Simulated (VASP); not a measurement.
Here is a VASP 6.6.1 calculation.

Contents of INCAR:

```
ALGO = Fast
EDIFF = 1E-6
ENCUT = 520
GGA = PE
ISIF = 2
ISMEAR = 0
LASPH = T
LCHARG = F
LREAL = F
LWAVE = F
NBANDS = 34
NELM = 80
PREC = Accurate
SIGMA = 0.1
```

KPOINTS

```
k-points
0
Gamma
  10 10 10
```

File POSCAR:

```
Ge3Pd
1.0
    4.2471475437      0.0000000000      0.0000000000
    0.0000000000      4.2471475437      0.0000000000
    0.0000000000      0.0000000000      4.2471475437
Ge Pd
3 1
Direct
    0.0000000000      0.5000000000      0.5000000000
    0.5000000000      0.0000000000      0.5000000000
    0.5000000000      0.5000000000      0.0000000000
    0.0000000000      0.0000000000      0.0000000000
```

Potentials or basis: VASP PAW PBE potentials, release 64 (Ge_d, Pd).

Run with:

```bash
$ cat potpaw_PBE.64/Ge_d/POTCAR potpaw_PBE.64/Pd/POTCAR > POTCAR
$ mpirun -np 1 vasp_std > vasp.out
```

Predict the band gap on the k mesh.

none (metal or under the smearing width).

Estimate the pressure.

-5.3 GPa.

The PBE single point behind this (4 atoms in its input) took 47 s on one MPI rank of Intel Xeon 6975P-C (Granite Rapids). The host was shared with other jobs.
